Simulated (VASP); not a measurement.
# Sr2Ir (Fm-3m) in VASP: notebook, part 2 of 2

VASP 6.6.1. The steps go on from the part before.

## 4. Single point, PBEsol

This run uses another cell than the first one, of 27.38 Å³/atom.

INCAR

```
ALGO = Normal ; EDIFF = 1E-6
ENCUT = 520 ; GGA = PS
ISIF = 2 ; ISMEAR = 1
LASPH = True ; LCHARG = True
LELF = True ; LREAL = False
LVHAR = True ; LWAVE = False
NBANDS = 22 ; NELM = 100
PREC = Accurate ; SIGMA = 0.1
```

KPOINTS

```
k-points
0
Gamma
  7 7 7
```

POSCAR

```
Sr2Ir
1.0
    0.0000000000      3.4503538056      3.4503538056
    3.4503538056      0.0000000000      3.4503538056
    3.4503538056      3.4503538056      0.0000000000
Sr Ir
2 1
Direct
    0.7500000000      0.7500000000      0.7500000000
    0.2500000000      0.2500000000      0.2500000000
    0.0000000000      0.0000000000      0.0000000000
```

Potentials or basis: VASP PAW PBE potentials, release 64 (Sr_sv, Ir).

Started as:

```
> cat potpaw_PBE.64/Sr_sv/POTCAR potpaw_PBE.64/Ir/POTCAR > POTCAR
> mpirun -np 1 vasp_std > vasp.out
```

OUTCAR:

```text
EDIFF = 1E-6
   ENCUT = 520
   GGA = PS
   ISIF = 2
   ISMEAR = 1
   LASPH = True
   LREAL = False
   NELM = 100
   PREC = Accurate

 ion  position               nearest neighbor table
   1  0.750  0.750  0.750-   3 2.99   3 2.99   3 2.99   3 2.99   2 3.45   2 3.45   2 3.45   2 3.45
                             2 3.45   2 3.45
   2  0.250  0.250  0.250-   3 2.99   3 2.99   3 2.99   3 2.99   1 3.45   1 3.45   1 3.45   1 3.45
                             1 3.45   1 3.45
   3  0.000  0.000  0.000-   1 2.99   2 2.99   1 2.99   1 2.99   1 2.99   2 2.99   2 2.99   2 2.99

  LATTYP: Found a face centered cubic cell.
 ALAT       =     6.9007076112

  Lattice vectors:

 A1 = (   0.0000000000,   3.4503538056,   3.4503538056)
 A2 = (   3.4503538056,   0.0000000000,   3.4503538056)
 A3 = (   3.4503538056,   3.4503538056,   0.0000000000)

Analysis of symmetry for initial positions (statically):
=====================================================================
 Subroutine PRICEL returns:
 Original cell was already a primitive cell.

 Routine SETGRP: Setting up the symmetry group for a
 face centered cubic supercell.

 Subroutine GETGRP returns: Found 48 space group operations
 (whereof 48 operations were pure point group operations)
 out of a pool of 48 trial point group operations.

The static configuration has the point symmetry O_h .

Analysis of symmetry for dynamics (positions and initial velocities):
=====================================================================
 Subroutine PRICEL returns:
 Original cell was already a primitive cell.

 Routine SETGRP: Setting up the symmetry group for a
 face centered cubic supercell.

 Subroutine GETGRP returns: Found 48 space group operations
 (whereof 48 operations were pure point group operations)
 out of a pool of 48 trial point group operations.

The dynamic configuration has the point symmetry O_h .

 Subroutine INISYM returns: Found 48 space group operations
 (whereof 48 operations are pure point group operations),
 and found     1 'primitive' translations

----------------------------------------------------------------------------------------

                                     Primitive cell

  volume of cell :      82.1525

  direct lattice vectors                    reciprocal lattice vectors
     0.000000000  3.450353806  3.450353806    -0.144912675  0.144912675  0.144912675
     3.450353806  0.000000000  3.450353806     0.144912675 -0.144912675  0.144912675
     3.450353806  3.450353806  0.000000000     0.144912675  0.144912675 -0.144912675

  length of vectors
     4.879537147  4.879537147  4.879537147     0.250996116  0.250996116  0.250996116

  position of ions in fractional coordinates (direct lattice)
     0.750000000  0.750000000  0.750000000
     0.250000000  0.250000000  0.250000000
     0.000000000  0.000000000  0.000000000

  ion indices of the primitive-cell ions
   primitive index   ion index
                 1           1
                 2           2
                 3           3

----------------------------------------------------------------------------------------

 KPOINTS: k-points

Automatic generation of k-mesh.
 Grid dimensions read from file:
 generate k-points for:    7    7    7

 Generating k-lattice:

  Cartesian coordinates                     Fractional coordinates (reciprocal lattice)
    -0.020701811  0.020701811  0.020701811     0.142857143  0.000000000  0.000000000
     0.020701811 -0.020701811  0.020701811     0.000000000  0.142857143  0.000000000
     0.020701811  0.020701811 -0.020701811     0.000000000  0.000000000  0.142857143

  Length of vectors
     0.035856588  0.035856588  0.035856588

  Shift w.r.t. Gamma in fractional coordinates (k-lattice)
     0.000000000  0.000000000  0.000000000

 Subroutine IBZKPT returns following result:
 ===========================================

 Found     20 irreducible k-points:

 Following reciprocal coordinates:
            Coordinates               Weight
  0.000000  0.000000  0.000000      1.000000
  0.142857  0.000000  0.000000      8.000000
  0.285714  0.000000  0.000000      8.000000
  0.428571  0.000000  0.000000      8.000000
  0.142857  0.142857  0.000000      6.000000
  0.285714  0.142857  0.000000     24.000000
[... 12 lines left out ...]
 -0.428571  0.428571  0.142857     24.000000
 -0.285714  0.428571  0.142857     24.000000
   k-points           NKPTS =     20   k-points in BZ     NKDIM =     20   number of bands    NBANDS=     22
   number of dos      NEDOS =    301   number of ions     NIONS =      3
   total plane-waves  NPLWV =  46656
   dimension x,y,z NGX =    36 NGY =   36 NGZ =   36
   dimension x,y,z NGXF=    72 NGYF=   72 NGZF=   72
   ions per type =               2   1
   NGX,Y,Z   is equivalent  to a cutoff of  12.27, 12.27, 12.27 a.u.
   NGXF,Y,Z  is equivalent  to a cutoff of  24.53, 24.53, 24.53 a.u.
 SYSTEM =  unknown system
   PREC   = accura    normal or accurate (medium, high low for compatibility)
   ISTART =      0    job   : 0-new  1-cont  2-samecut
   ICHARG =      2    charge: 1-file 2-atom 10-const
   ISPIN  =      1    spin polarized calculation?
   LNONCOLLINEAR =      F non collinear calculations
   LSORBIT =      F    spin-orbit coupling
   LASPH  =      T    aspherical Exc in radial PAW
   ENCUT  =  520.0 eV  38.22 Ry    6.18 a.u.   9.07  9.07  9.07*2*pi/ulx,y,z
   NELM   =    100;   NELMIN=  2; NELMDL= -5     # of ELM steps
   EDIFF  = 0.1E-05   stopping-criterion for ELM
   LREAL  =      F    real-space projection
   EDIFFG = 0.1E-04   stopping-criterion for IOM
   NSW    =      0    number of steps for IOM
   IBRION =     -1    ionic relax: 0-MD 1-quasi-New 2-CG
   NFREE  =      0    steps in history (QN), initial steepest desc. (CG)
   ISIF   =      2    stress and relaxation
   ISYM   =      2    0-nonsym 1-usesym 2-fastsym
   POTIM  = 0.5000    time-step for ionic-motion
   TEBEG  =    0.0;   TEEND  =   0.0 temperature during run
   PSTRESS=    0.0 pullay stress
   NELECT =      29.0000    total number of electrons
   NUPDOWN=      -1.0000    fix difference up-down
   EMIN   =  10.00;   EMAX   =-10.00  energy-range for DOS
   EFERMI =   0.00;   METHOD = LEGACY
   ISMEAR =     1;   SIGMA  =   0.10  broadening in eV -4-tet -1-fermi 0-gaus
   EFERMI_NEDOS =   21; number of points for ismear=-14 and -15
   IALGO  =     38    algorithm
   IMIX   =      4    mixing-type and parameters
     AMIX     =   0.40;   BMIX     =  1.00
     AMIX_MAG =   1.60;   BMIX_MAG =  1.00
  volume/ion in A,a.u.               =      27.38       184.80
  Fermi-wavevector in a.u.,A,eV,Ry     =   1.157001  2.186416 18.213468  1.338652
  Thomas-Fermi vector in A             =   2.293617
   LORBIT       =      0    0 simple, 1 ext, 2 COOP (PROOUT), +10 PAW based schemes
   GGA     = PS    functional components
   LHFCALC =     F    Hartree Fock is set to
   AEXX    =    0.0000 exact exchange contribution
   IVDW    =     0    specifies the selected vdW correction
   LEPSILON=     F    determine dielectric tensor
   LRPA    =     F    only Hartree local field effects (RPA)
 non-spin polarized calculation
 Methfessel and Paxton  Order N= 1 SIGMA  =   0.10
  energy-cutoff  :      520.00
  volume of cell :       82.15
 maximum number of plane-waves:      2229
   NGX = 19   NGY = 19   NGZ = 19

 number of electron      29.0000001 magnetization

 Free energy of the ion-electron system (eV)
  ---------------------------------------------------
  ext. energy  EPLUGINS =         0.00000000
  ---------------------------------------------------
  free energy    TOTEN  =       -13.42791210 eV

  energy without entropy =      -13.42602234  energy(sigma->0) =      -13.42728218

 E-fermi :   3.4674     XC(G=0):  -9.8767

 val. band max:        3.4643784052   @ k =   0.4286   0.2857   0.1429
 cond. band min:       3.5222894838   @ k =   0.1429   0.1429   0.0000
 fundamental gap:      0.0579110786
 Fermi energy:         3.4674009506

 k-point     1 :       0.0000    0.0000    0.0000
  band No.  band energies     occupation
      1     -31.2549      2.00000
      2     -31.0368      2.00000
      3     -13.6291      2.00000
      4     -13.6291      2.00000
      5     -13.6291      2.00000
      6     -13.0062      2.00000
[... 474 lines left out ...]
      6     -13.2528      2.00000
[... 14 lines left out ...]
     21       8.3363      0.00000
     22       9.1506      0.00000

------------------------ aborting loop because EDIFF is reached ----------------------------------------

  FORCE on cell =-STRESS in cart. coord.  units (eV):
  Direction    XX          YY          ZZ          XY          YZ          ZX
  --------------------------------------------------------------------------------------
  -------------------------------------------------------------------------------------
  Total        2.7473840      2.7473840      2.7473840     -0.0000000      0.0000000     -0.0000000
  in kB       53.5807842     53.5807842     53.5807842     -0.0000000      0.0000000     -0.0000000
  external PRESSURE =      53.5807842 kB  Pullay stress =       0.0000000 kB

 VOLUME and BASIS-vectors are now :
 -----------------------------------------------------------------------------
  energy-cutoff  :      520.00
  volume of cell :       82.15
      direct lattice vectors                 reciprocal lattice vectors
     0.000000000  3.450353806  3.450353806    -0.144912675  0.144912675  0.144912675
     3.450353806  0.000000000  3.450353806     0.144912675 -0.144912675  0.144912675
     3.450353806  3.450353806  0.000000000     0.144912675  0.144912675 -0.144912675

 POSITION                                       TOTAL-FORCE (eV/Angst)
 -----------------------------------------------------------------------------------
      5.17553      5.17553      5.17553         0.000000     -0.000000     -0.000000
      1.72518      1.72518      1.72518        -0.000000      0.000000      0.000000
      0.00000      0.00000      0.00000        -0.000000      0.000000      0.000000
 -----------------------------------------------------------------------------------
    total drift:                                0.000000      0.000000      0.000000

  FREE ENERGIE OF THE ION-ELECTRON SYSTEM (eV)
  ---------------------------------------------------
  free  energy   TOTEN  =       -13.4279120993 eV

  energy  without entropy=      -13.4260223402  energy(sigma->0) =      -13.42728218
```

stdout:

```text
POSCAR found type information on POSCAR SrIr
 POSCAR found :  2 types and       3 ions
 scaLAPACK will be used
 -----------------------------------------------------------------------------
|                                                                             |
|                                                                             |
|     You enforced a specific xc type in the INCAR file but a different       |
|     I HOPE YOU KNOW WHAT YOU ARE DOING!                                     |
|                                                                             |
 -----------------------------------------------------------------------------

 LDA part: xc-table for (Slater+PW92), standard interpolation
 POSCAR, INCAR and KPOINTS ok, starting setup
 FFT: planning ... GRIDC
 FFT: planning ... GRID_SOFT
 FFT: planning ... GRID
 WAVECAR not read
 entering main loop
```

Wall time 29 s (1 thread of Intel Xeon Platinum 8259CL at 2.50GHz (Skylake/Cascade Lake), shared host); peak memory 0.22 GiB.

Results:

| Property | Result |
| --- | --- |
| Free energy | -13.4279 eV |
| Pressure | 5.4 GPa |
| Band gap on the k mesh | zero (an odd number of electrons rules out a gap without spin polarisation) |

Levels at points of the mesh, in eV from the Fermi level:
| k point | band 13 | band 14 | band 15 | band 16 | band 17 | band 18 |
| --- | --- | --- | --- | --- | --- | --- |
| (0.00, 0.00, 0.00) | -1.10 | -1.10 | 0.51 | 0.51 | 0.51 | 3.51 |

Caveat: the cell stands under pressure; the PAW data sets were made with another functional, which shifts forces and pressure a little; spin-orbit coupling is left out, which moves the levels of the heavy elements.

## 5. Single point, PBEsol

This run uses another cell than the first one, of 30.17 Å³/atom.

INCAR

```
SYSTEM = Sr2Ir
PREC = Accurate
ENCUT = 520
EDIFF = 1E-6
ISMEAR = 1
SIGMA = 0.1
LREAL = .False.
LASPH = .True.
NELM = 100
ALGO = Normal
ISIF = 2
LWAVE = .False.
LCHARG = .True.
GGA = PS
LELF = .True.
LVHAR = .True.
NBANDS = 22
```

KPOINTS

```
regular mesh
0
Gamma
  7 7 7
  0 0 0
```

POSCAR

```
Sr2Ir
1.0
    0.0000000000      3.5634436881      3.5634436881
    3.5634436881      0.0000000000      3.5634436881
    3.5634436881      3.5634436881      0.0000000000
Sr Ir
2 1
Direct
    0.7500000000      0.7500000000      0.7500000000
    0.2500000000      0.2500000000      0.2500000000
    0.0000000000      0.0000000000      0.0000000000
```

Started as:

```
> cat potpaw_PBE.64/Sr_sv/POTCAR potpaw_PBE.64/Ir/POTCAR > POTCAR
> mpirun -np 1 vasp_std > vasp.out
```

Wall time 43 s (1 thread of Intel Xeon Platinum 8259CL at 2.50GHz (Skylake/Cascade Lake), shared host); peak memory 0.25 GiB.

It converged, with:

- Free energy: -13.5641 eV
- Pressure: 0.2 GPa
- Band gap on the k mesh: zero (an odd number of electrons rules out a gap without spin polarisation)

Levels at points of the mesh, in eV from the Fermi level:
| k point | band 12 | band 13 | band 14 | band 15 | band 16 | band 17 | band 18 | band 19 |
| --- | --- | --- | --- | --- | --- | --- | --- | --- |
| (0.00, 0.00, 0.00) | -1.00 | -1.00 | -1.00 | 0.65 | 0.65 | 0.65 | 3.33 | 3.33 |

Caveat: the PAW data sets were made with another functional, which shifts forces and pressure a little; spin-orbit coupling is left out, which moves the levels of the heavy elements.

## 6. Relaxation of cell and atoms, PBEsol

This run uses another cell than the first one, of 31.42 Å³/atom.

INCAR

```
ALGO = Normal
EDIFF = 1E-6
EDIFFG = -0.02
ENCUT = 600
GGA = PS
IBRION = 2
ISIF = 3
ISMEAR = 1
LASPH = T
LCHARG = F
LREAL = F
LWAVE = F
NELM = 100
NSW = 80
PREC = Accurate
SIGMA = 0.1
```

KPOINTS

```
k-points
0
Gamma
  7 7 7
```

POSCAR

```
Sr2Ir
1.0
    0.0000000000      3.6122277800      3.6122277800
    3.6122277800      0.0000000000      3.6122277800
    3.6122277800      3.6122277800      0.0000000000
Sr Ir
2 1
Direct
    0.7500000000      0.7500000000      0.7500000000
    0.2500000000      0.2500000000      0.2500000000
    0.0000000000      0.0000000000      0.0000000000
```

Potentials or basis: VASP PAW PBE potentials, release 64 (Sr_sv, Ir).

Started as:

```
> cat potpaw_PBE.64/Sr_sv/POTCAR potpaw_PBE.64/Ir/POTCAR > POTCAR
> mpirun -np 1 vasp_std > vasp.out
```

Run time: 1.7 min. Hardware: 1 thread of Intel Xeon Platinum 8259CL at 2.50GHz (Skylake/Cascade Lake), shared host; peak memory 0.29 GiB.

It converged, with:

```
Free energy                           : -13.5643 eV
Relaxed volume                        : 30.33 Å³/atom
Relaxed cell                          : a = 5.048 Å, b = 5.048 Å, c = 5.048 Å, α = 60.00°, β = 60.00°, γ = 60.00°
Space group after relaxing (to 0.1 Å) : Fm-3m (No. 225)
Energy gained by relaxing             : 5.0 meV/atom
Ionic steps                           : 3
Pressure after relaxing               : 0.0 GPa
Band gap on the k mesh                : zero (an odd number of electrons rules out a gap without spin polarisation)
```

The path:
| step | energy change (eV) | largest force (eV/Å) | pressure (GPa) | volume (Å³) |
| --- | --- | --- | --- | --- |
| 1 | 0.0000 | 0.0000 | -1.42 | 94.27 |
| 2 | -0.0148 | 0.0000 | 0.23 | 90.52 |
| 3 | -0.0151 | 0.0000 | 0.00 | 90.98 |

Final structure:
```
CELL_PARAMETERS angstrom
0.00000 3.56973 3.56973
3.56973 0.00000 3.56973
3.56973 3.56973 0.00000
ATOMIC_POSITIONS crystal
Sr 0.75000 0.75000 0.75000
Sr 0.25000 0.25000 0.25000
Ir 0.00000 0.00000 0.00000
```

Levels at points of the mesh, in eV from the Fermi level:
```csv
k point,band 12,band 13,band 14,band 15,band 16,band 17,band 18
"(0.00, 0.00, 0.00)",-1.00,-1.00,-1.00,0.66,0.66,0.66,3.32
```

Caveat: the PAW data sets were made with another functional, which shifts forces and pressure a little; spin-orbit coupling is left out, which moves the levels of the heavy elements.

## 7. Summary

```tsv
task	cell	cutoff (eV)	gap on the mesh (eV)	pressure (GPa)
single point	a = 4.607 Å, angles 60.0°, 3 atoms	520	none	20.9
single point	a = 4.765 Å, angles 60.0°, 3 atoms	520	none	10.5
single point	a = 4.880 Å, angles 60.0°, 3 atoms	520	none	5.4
single point	a = 5.039 Å, angles 60.0°, 3 atoms	520	none	0.2
relaxation of cell and atoms	relaxed from a = 5.108 Å, angles 60.0°, 3 atoms	600	none	0.0
```

Alike in all rows: level PBEsol; potentials or basis VASP PAW PBE potentials, release 64 (Sr_sv, Ir); no spin polarisation; k mesh 7 × 7 × 7; smearing methfessel-paxton 0.1 eV.

Caveats: the PAW data sets were made with another functional, which shifts forces and pressure a little; spin-orbit coupling is left out, which moves the levels of the heavy elements; the cell stands under pressure (at least some runs).

Absolute energies hang on the potentials; compare differences alone.

The gap in the log of VASP goes by the Fermi energy; the results here count the filled bands.